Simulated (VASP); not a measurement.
# NaLiICl (P4/mmm) in VASP: a series of runs, part 2 of 2

VASP 6.6.1. The steps go on from the part before.

## 5. Single point, PBEsol (strain +0.040 along x and y, +0.000 along z)

File INCAR:

```
  PREC = Accurate
  ENCUT = 520
  EDIFF = 1E-6
  ISMEAR = 0
  SIGMA = 0.05
  LREAL = False
  LASPH = True
  NELM = 60
  ALGO = Normal
  ISIF = 2
  LWAVE = False
  LCHARG = False
  GGA = PS
  NBANDS = 20
```

File KPOINTS:

```
regular mesh
0
Gamma
  6 6 4
```

File POSCAR:

```
NaLiICl
1.0
    4.2553014400      0.0000000000      0.0000000000
    0.0000000000      4.2553014400      0.0000000000
    0.0000000000      0.0000000000      6.2153440000
Na Li I Cl
1 1 1 1
Direct
    0.5000000000      0.5000000000      0.5000000000
    0.0000000000      0.0000000000      0.0000000000
    0.5000000000      0.5000000000      0.0000000000
    0.0000000000      0.0000000000      0.5000000000
```

The run is started by

```console
$ cat potpaw_PBE.64/Na_pv/POTCAR potpaw_PBE.64/Li_sv/POTCAR potpaw_PBE.64/I/POTCAR potpaw_PBE.64/Cl/POTCAR > POTCAR
$ mpirun -np 1 vasp_std > vasp.out
```

It took 36 s on 1 thread of Intel Xeon Platinum 8175M at 2.50GHz (Skylake/Cascade Lake), shared host; peak memory 0.25 GiB.

The run converged. Its results:

```yaml
Free_energy: -12.8419 eV
Band_gap_on_the_k_mesh: 3.90 eV (least direct gap 4.08 eV)
```

Levels at points of the mesh, in eV from the valence-band top:
```csv
k point,band 8,band 9,band 10,band 11,band 12,band 13,band 14,band 15,band 16,band 17
"(0.00, 0.00, 0.00)",-0.93,-0.93,-0.20,-0.17,-0.17,3.90,5.30,6.32,8.84,9.24
"(0.50, 0.00, 0.00)",-1.64,-1.21,-0.95,-0.72,0.00,5.73,6.61,6.98,7.02,7.10
"(0.50, 0.50, 0.00)",-2.17,-1.04,-1.04,-1.04,-0.64,4.70,5.97,6.38,6.38,9.07
"(0.00, 0.00, 0.50)",-1.25,-0.77,-0.77,-0.37,-0.37,5.34,5.99,6.70,7.60,8.00
"(0.50, 0.00, 0.50)",-2.12,-0.72,-0.59,-0.40,0.00,4.88,5.36,6.79,7.76,8.47
"(0.50, 0.50, 0.50)",-1.88,-1.44,-1.44,-1.06,-0.84,5.51,7.23,7.30,7.30,7.73
```

Caveat: the cell differs from its parent crystal (strain +0.040 along x and y, +0.000 along z); the cutoff is under 1.25 times the usual one of these potentials, so pressure, stress and relaxed cells hold a basis-set (Pulay) error; the PAW data sets were made with another functional, which shifts forces and pressure a little; spin-orbit coupling is left out, which moves the levels of the heavy elements.

## 6. Single point, PBEsol (strain +0.080 along x and y, -0.040 along z)

File INCAR:

```
ALGO = Normal
EDIFF = 1E-7
ENCUT = 520
GGA = PS
ISIF = 2
ISMEAR = 0
LASPH = True
LCHARG = True
LELF = True
LREAL = False
LVHAR = True
LWAVE = False
NBANDS = 20
NELM = 80
PREC = Accurate
SIGMA = 0.05
```

File KPOINTS:

```
k-points
0
Gamma
  6 6 4
```

File POSCAR:

```
NaLiICl
1.0
    4.4189668800      0.0000000000      0.0000000000
    0.0000000000      4.4189668800      0.0000000000
    0.0000000000      0.0000000000      5.9667302400
Na Li I Cl
1 1 1 1
Direct
    0.5000000000      0.5000000000      0.5000000000
    0.0000000000      0.0000000000      0.0000000000
    0.5000000000      0.5000000000      0.0000000000
    0.0000000000      0.0000000000      0.5000000000
```

Potentials or basis: VASP PAW PBE potentials, release 64 (Na_pv, Li_sv, I, Cl).

The run is started by

```console
$ cat potpaw_PBE.64/Na_pv/POTCAR potpaw_PBE.64/Li_sv/POTCAR potpaw_PBE.64/I/POTCAR potpaw_PBE.64/Cl/POTCAR > POTCAR
$ mpirun -np 1 vasp_std > vasp.out
```

OUTCAR:

```text
EDIFF = 1E-7
   ENCUT = 520
   GGA = PS
   ISIF = 2
   ISMEAR = 0
   LASPH = True
   LREAL = False
   NELM = 80
   PREC = Accurate

 ion  position               nearest neighbor table
   1  0.500  0.500  0.500-   3 2.98   3 2.98
   2  0.000  0.000  0.000-
   3  0.500  0.500  0.000-   1 2.98   1 2.98
   4  0.000  0.000  0.500-

  LATTYP: Found a simple tetragonal cell.
 ALAT       =     4.4189668800
 C/A-ratio  =     1.3502545735

  Lattice vectors:

 A1 = (   4.4189668800,   0.0000000000,   0.0000000000)
 A2 = (   0.0000000000,   4.4189668800,   0.0000000000)
 A3 = (   0.0000000000,   0.0000000000,   5.9667302400)

Analysis of symmetry for initial positions (statically):
=====================================================================
 Subroutine PRICEL returns:
 Original cell was already a primitive cell.

 Routine SETGRP: Setting up the symmetry group for a
 simple tetragonal supercell.

 Subroutine GETGRP returns: Found 16 space group operations
 (whereof 16 operations were pure point group operations)
 out of a pool of 16 trial point group operations.

The static configuration has the point symmetry D_4h.

Analysis of symmetry for dynamics (positions and initial velocities):
=====================================================================
 Subroutine PRICEL returns:
 Original cell was already a primitive cell.

 Routine SETGRP: Setting up the symmetry group for a
 simple tetragonal supercell.

 Subroutine GETGRP returns: Found 16 space group operations
 (whereof 16 operations were pure point group operations)
 out of a pool of 16 trial point group operations.

The dynamic configuration has the point symmetry D_4h.

 Subroutine INISYM returns: Found 16 space group operations
 (whereof 16 operations are pure point group operations),
 and found     1 'primitive' translations

----------------------------------------------------------------------------------------

                                     Primitive cell

  volume of cell :     116.5139

  direct lattice vectors                    reciprocal lattice vectors
     4.418966880  0.000000000  0.000000000     0.226297238  0.000000000  0.000000000
     0.000000000  4.418966880  0.000000000     0.000000000  0.226297238  0.000000000
     0.000000000  0.000000000  5.966730240     0.000000000  0.000000000  0.167595980

  length of vectors
     4.418966880  4.418966880  5.966730240     0.226297238  0.226297238  0.167595980

  position of ions in fractional coordinates (direct lattice)
     0.500000000  0.500000000  0.500000000
     0.000000000  0.000000000  0.000000000
     0.500000000  0.500000000  0.000000000
     0.000000000  0.000000000  0.500000000

  ion indices of the primitive-cell ions
   primitive index   ion index
                 1           1
                 2           2
                 3           3
                 4           4

----------------------------------------------------------------------------------------

 KPOINTS: k-points

Automatic generation of k-mesh.
 Grid dimensions read from file:
 generate k-points for:    6    6    4

 Generating k-lattice:

  Cartesian coordinates                     Fractional coordinates (reciprocal lattice)
     0.037716206  0.000000000  0.000000000     0.166666667  0.000000000  0.000000000
     0.000000000  0.037716206  0.000000000     0.000000000  0.166666667  0.000000000
     0.000000000  0.000000000  0.041898995     0.000000000  0.000000000  0.250000000

  Length of vectors
     0.037716206  0.037716206  0.041898995

  Shift w.r.t. Gamma in fractional coordinates (k-lattice)
     0.000000000  0.000000000  0.000000000

 Subroutine IBZKPT returns following result:
 ===========================================

 Found     30 irreducible k-points:

 Following reciprocal coordinates:
            Coordinates               Weight
  0.000000  0.000000  0.000000      1.000000
  0.166667  0.000000  0.000000      4.000000
  0.333333  0.000000  0.000000      4.000000
  0.500000  0.000000  0.000000      2.000000
  0.166667  0.166667  0.000000      4.000000
  0.333333  0.166667  0.000000      8.000000
[... 16 lines left out ...]
  0.333333  0.000000  0.500000      4.000000
  0.500000  0.000000  0.500000      2.000000
 [... further k-points ...]
   k-points           NKPTS =     30   k-points in BZ     NKDIM =     30   number of bands    NBANDS=     20
   number of dos      NEDOS =    301   number of ions     NIONS =      4
   total plane-waves  NPLWV =  62208
   dimension x,y,z NGX =    36 NGY =   36 NGZ =   48
   dimension x,y,z NGXF=    72 NGYF=   72 NGZF=   96
   ions per type =               1   1   1   1
   NGX,Y,Z   is equivalent  to a cutoff of  13.54, 13.54, 13.37 a.u.
   NGXF,Y,Z  is equivalent  to a cutoff of  27.09, 27.09, 26.75 a.u.
 SYSTEM =  unknown system
   PREC   = accura    normal or accurate (medium, high low for compatibility)
   ISTART =      0    job   : 0-new  1-cont  2-samecut
   ICHARG =      2    charge: 1-file 2-atom 10-const
   ISPIN  =      1    spin polarized calculation?
   LNONCOLLINEAR =      F non collinear calculations
   LSORBIT =      F    spin-orbit coupling
   LASPH  =      T    aspherical Exc in radial PAW
   ENCUT  =  520.0 eV  38.22 Ry    6.18 a.u.   8.22  8.22 11.09*2*pi/ulx,y,z
   NELM   =     80;   NELMIN=  2; NELMDL= -5     # of ELM steps
   EDIFF  = 0.1E-06   stopping-criterion for ELM
   LREAL  =      F    real-space projection
   EDIFFG = 0.1E-05   stopping-criterion for IOM
   NSW    =      0    number of steps for IOM
   IBRION =     -1    ionic relax: 0-MD 1-quasi-New 2-CG
   NFREE  =      0    steps in history (QN), initial steepest desc. (CG)
   ISIF   =      2    stress and relaxation
   ISYM   =      2    0-nonsym 1-usesym 2-fastsym
   POTIM  = 0.5000    time-step for ionic-motion
   TEBEG  =    0.0;   TEEND  =   0.0 temperature during run
   PSTRESS=    0.0 pullay stress
   NELECT =      24.0000    total number of electrons
   NUPDOWN=      -1.0000    fix difference up-down
   EMIN   =  10.00;   EMAX   =-10.00  energy-range for DOS
   EFERMI =   0.00;   METHOD = LEGACY
   ISMEAR =     0;   SIGMA  =   0.05  broadening in eV -4-tet -1-fermi 0-gaus
   EFERMI_NEDOS =   21; number of points for ismear=-14 and -15
   IALGO  =     38    algorithm
   IMIX   =      4    mixing-type and parameters
     AMIX     =   0.40;   BMIX     =  1.00
     AMIX_MAG =   1.60;   BMIX_MAG =  1.00
  volume/ion in A,a.u.               =      29.13       196.57
  Fermi-wavevector in a.u.,A,eV,Ry     =   0.966836  1.827054 12.718331  0.934771
  Thomas-Fermi vector in A             =   2.096671
   LORBIT       =      0    0 simple, 1 ext, 2 COOP (PROOUT), +10 PAW based schemes
   GGA     = PS    functional components
   LHFCALC =     F    Hartree Fock is set to
   AEXX    =    0.0000 exact exchange contribution
   IVDW    =     0    specifies the selected vdW correction
   LEPSILON=     F    determine dielectric tensor
   LRPA    =     F    only Hartree local field effects (RPA)
 non-spin polarized calculation
 Gauss-broadening in eV      SIGMA  =   0.05
  energy-cutoff  :      520.00
  volume of cell :      116.51
 maximum number of plane-waves:      3158
 NGX is ok and might be reduce to    36
   NGX = 17   NGY = 17   NGZ = 23

 number of electron      24.0000006 magnetization

 Free energy of the ion-electron system (eV)
  ---------------------------------------------------
  ext. energy  EPLUGINS =         0.00000000
  ---------------------------------------------------
  free energy    TOTEN  =       -12.72405392 eV

  energy without entropy =      -12.72405392  energy(sigma->0) =      -12.72405392

 E-fermi :   0.0082     XC(G=0):  -7.6461

 val. band max:       -0.2062372973   @ k =   0.5000   0.0000   0.5000
 cond. band min:       3.6970443447   @ k =   0.0000   0.0000   0.0000
 fundamental gap:      3.9032816420
 Fermi energy:         0.0081931473

 k-point     1 :       0.0000    0.0000    0.0000
  band No.  band energies     occupation
      1     -44.7782      2.00000
      2     -21.9546      2.00000
      3     -21.9225      2.00000
      4     -21.9225      2.00000
      5     -12.7429      2.00000
      6     -11.0221      2.00000
[... 12 lines left out ...]
     19       9.5173      0.00000
[... 513 lines left out ...]
      4     -21.9220      2.00000
      5     -12.6803      2.00000
      6     -10.8937      2.00000
[... 12 lines left out ...]
     19       8.6593      0.00000
     20       8.8414      0.00000

 [... further k-points ...]

------------------------ aborting loop because EDIFF is reached ----------------------------------------

  FORCE on cell =-STRESS in cart. coord.  units (eV):
  Direction    XX          YY          ZZ          XY          YZ          ZX
  --------------------------------------------------------------------------------------
  -------------------------------------------------------------------------------------
  Total       -2.2908155     -2.2908155     -0.7298958      0.0000000      0.0000000      0.0000000
  in kB      -31.5008886    -31.5008886    -10.0367604      0.0000000      0.0000000      0.0000000
  external PRESSURE =     -24.3461792 kB  Pullay stress =       0.0000000 kB

 VOLUME and BASIS-vectors are now :
 -----------------------------------------------------------------------------
  energy-cutoff  :      520.00
  volume of cell :      116.51
      direct lattice vectors                 reciprocal lattice vectors
     4.418966880  0.000000000  0.000000000     0.226297238  0.000000000  0.000000000
     0.000000000  4.418966880  0.000000000     0.000000000  0.226297238  0.000000000
     0.000000000  0.000000000  5.966730240     0.000000000  0.000000000  0.167595980

 POSITION                                       TOTAL-FORCE (eV/Angst)
 -----------------------------------------------------------------------------------
      2.20948      2.20948      2.98337         0.000000      0.000000      0.000000
      0.00000      0.00000      0.00000         0.000000      0.000000      0.000000
      2.20948      2.20948      0.00000         0.000000      0.000000      0.000000
      0.00000      0.00000      2.98337         0.000000      0.000000      0.000000
 -----------------------------------------------------------------------------------
    total drift:                                0.000000      0.000000      0.000000

  FREE ENERGIE OF THE ION-ELECTRON SYSTEM (eV)
  ---------------------------------------------------
  free  energy   TOTEN  =       -12.7240539174 eV

  energy  without entropy=      -12.7240539174  energy(sigma->0) =      -12.72405392
```

stdout:

```text
POSCAR found type information on POSCAR NaLiI Cl
 POSCAR found :  4 types and       4 ions
 scaLAPACK will be used
 -----------------------------------------------------------------------------
|                                                                             |
|                                                                             |
|     You enforced a specific xc type in the INCAR file but a different       |
|     I HOPE YOU KNOW WHAT YOU ARE DOING!                                     |
|                                                                             |
 -----------------------------------------------------------------------------

 LDA part: xc-table for (Slater+PW92), standard interpolation
 POSCAR, INCAR and KPOINTS ok, starting setup
 FFT: planning ... GRIDC
 FFT: planning ... GRID_SOFT
 FFT: planning ... GRID
 WAVECAR not read
 entering main loop
```

Wall time 58 s (1 thread of Intel Xeon Platinum 8175M at 2.50GHz (Skylake/Cascade Lake), shared host); peak memory 0.28 GiB.

Results:

```
Free energy            : -12.7241 eV
Band gap on the k mesh : 3.90 eV (least direct gap 3.94 eV)
```

Caveat: the cell differs from its parent crystal (strain +0.080 along x and y, -0.040 along z); the cutoff is under 1.25 times the usual one of these potentials, so pressure, stress and relaxed cells hold a basis-set (Pulay) error; the PAW data sets were made with another functional, which shifts forces and pressure a little; spin-orbit coupling is left out, which moves the levels of the heavy elements. A k mesh can miss the band edges.

## 7. Summary

```tsv
cell	gap on the mesh (eV)
a = 4.255, b = 4.255, c = 5.967 Å, 4 atoms	4.05
a = 4.419, b = 4.419, c = 5.718 Å, 4 atoms	4.04
a = 4.092, b = 4.092, c = 6.713 Å, 4 atoms	3.78
a = 4.255, b = 4.255, c = 6.215 Å, 4 atoms	3.90
a = 4.419, b = 4.419, c = 5.967 Å, 4 atoms	3.90
```

Alike in all rows: task single point; level PBEsol; potentials or basis VASP PAW PBE potentials, release 64 (Na_pv, Li_sv, I, Cl); no spin polarisation; k mesh 6 × 6 × 4; cutoff (eV) 520; smearing gaussian 0.05 eV.

Caveats: the cutoff is under 1.25 times the usual one of these potentials, so pressure, stress and relaxed cells hold a basis-set (Pulay) error; the PAW data sets were made with another functional, which shifts forces and pressure a little; spin-orbit coupling is left out, which moves the levels of the heavy elements.

Total energies depend on the potentials used, so only differences within one code and one set of settings carry meaning.
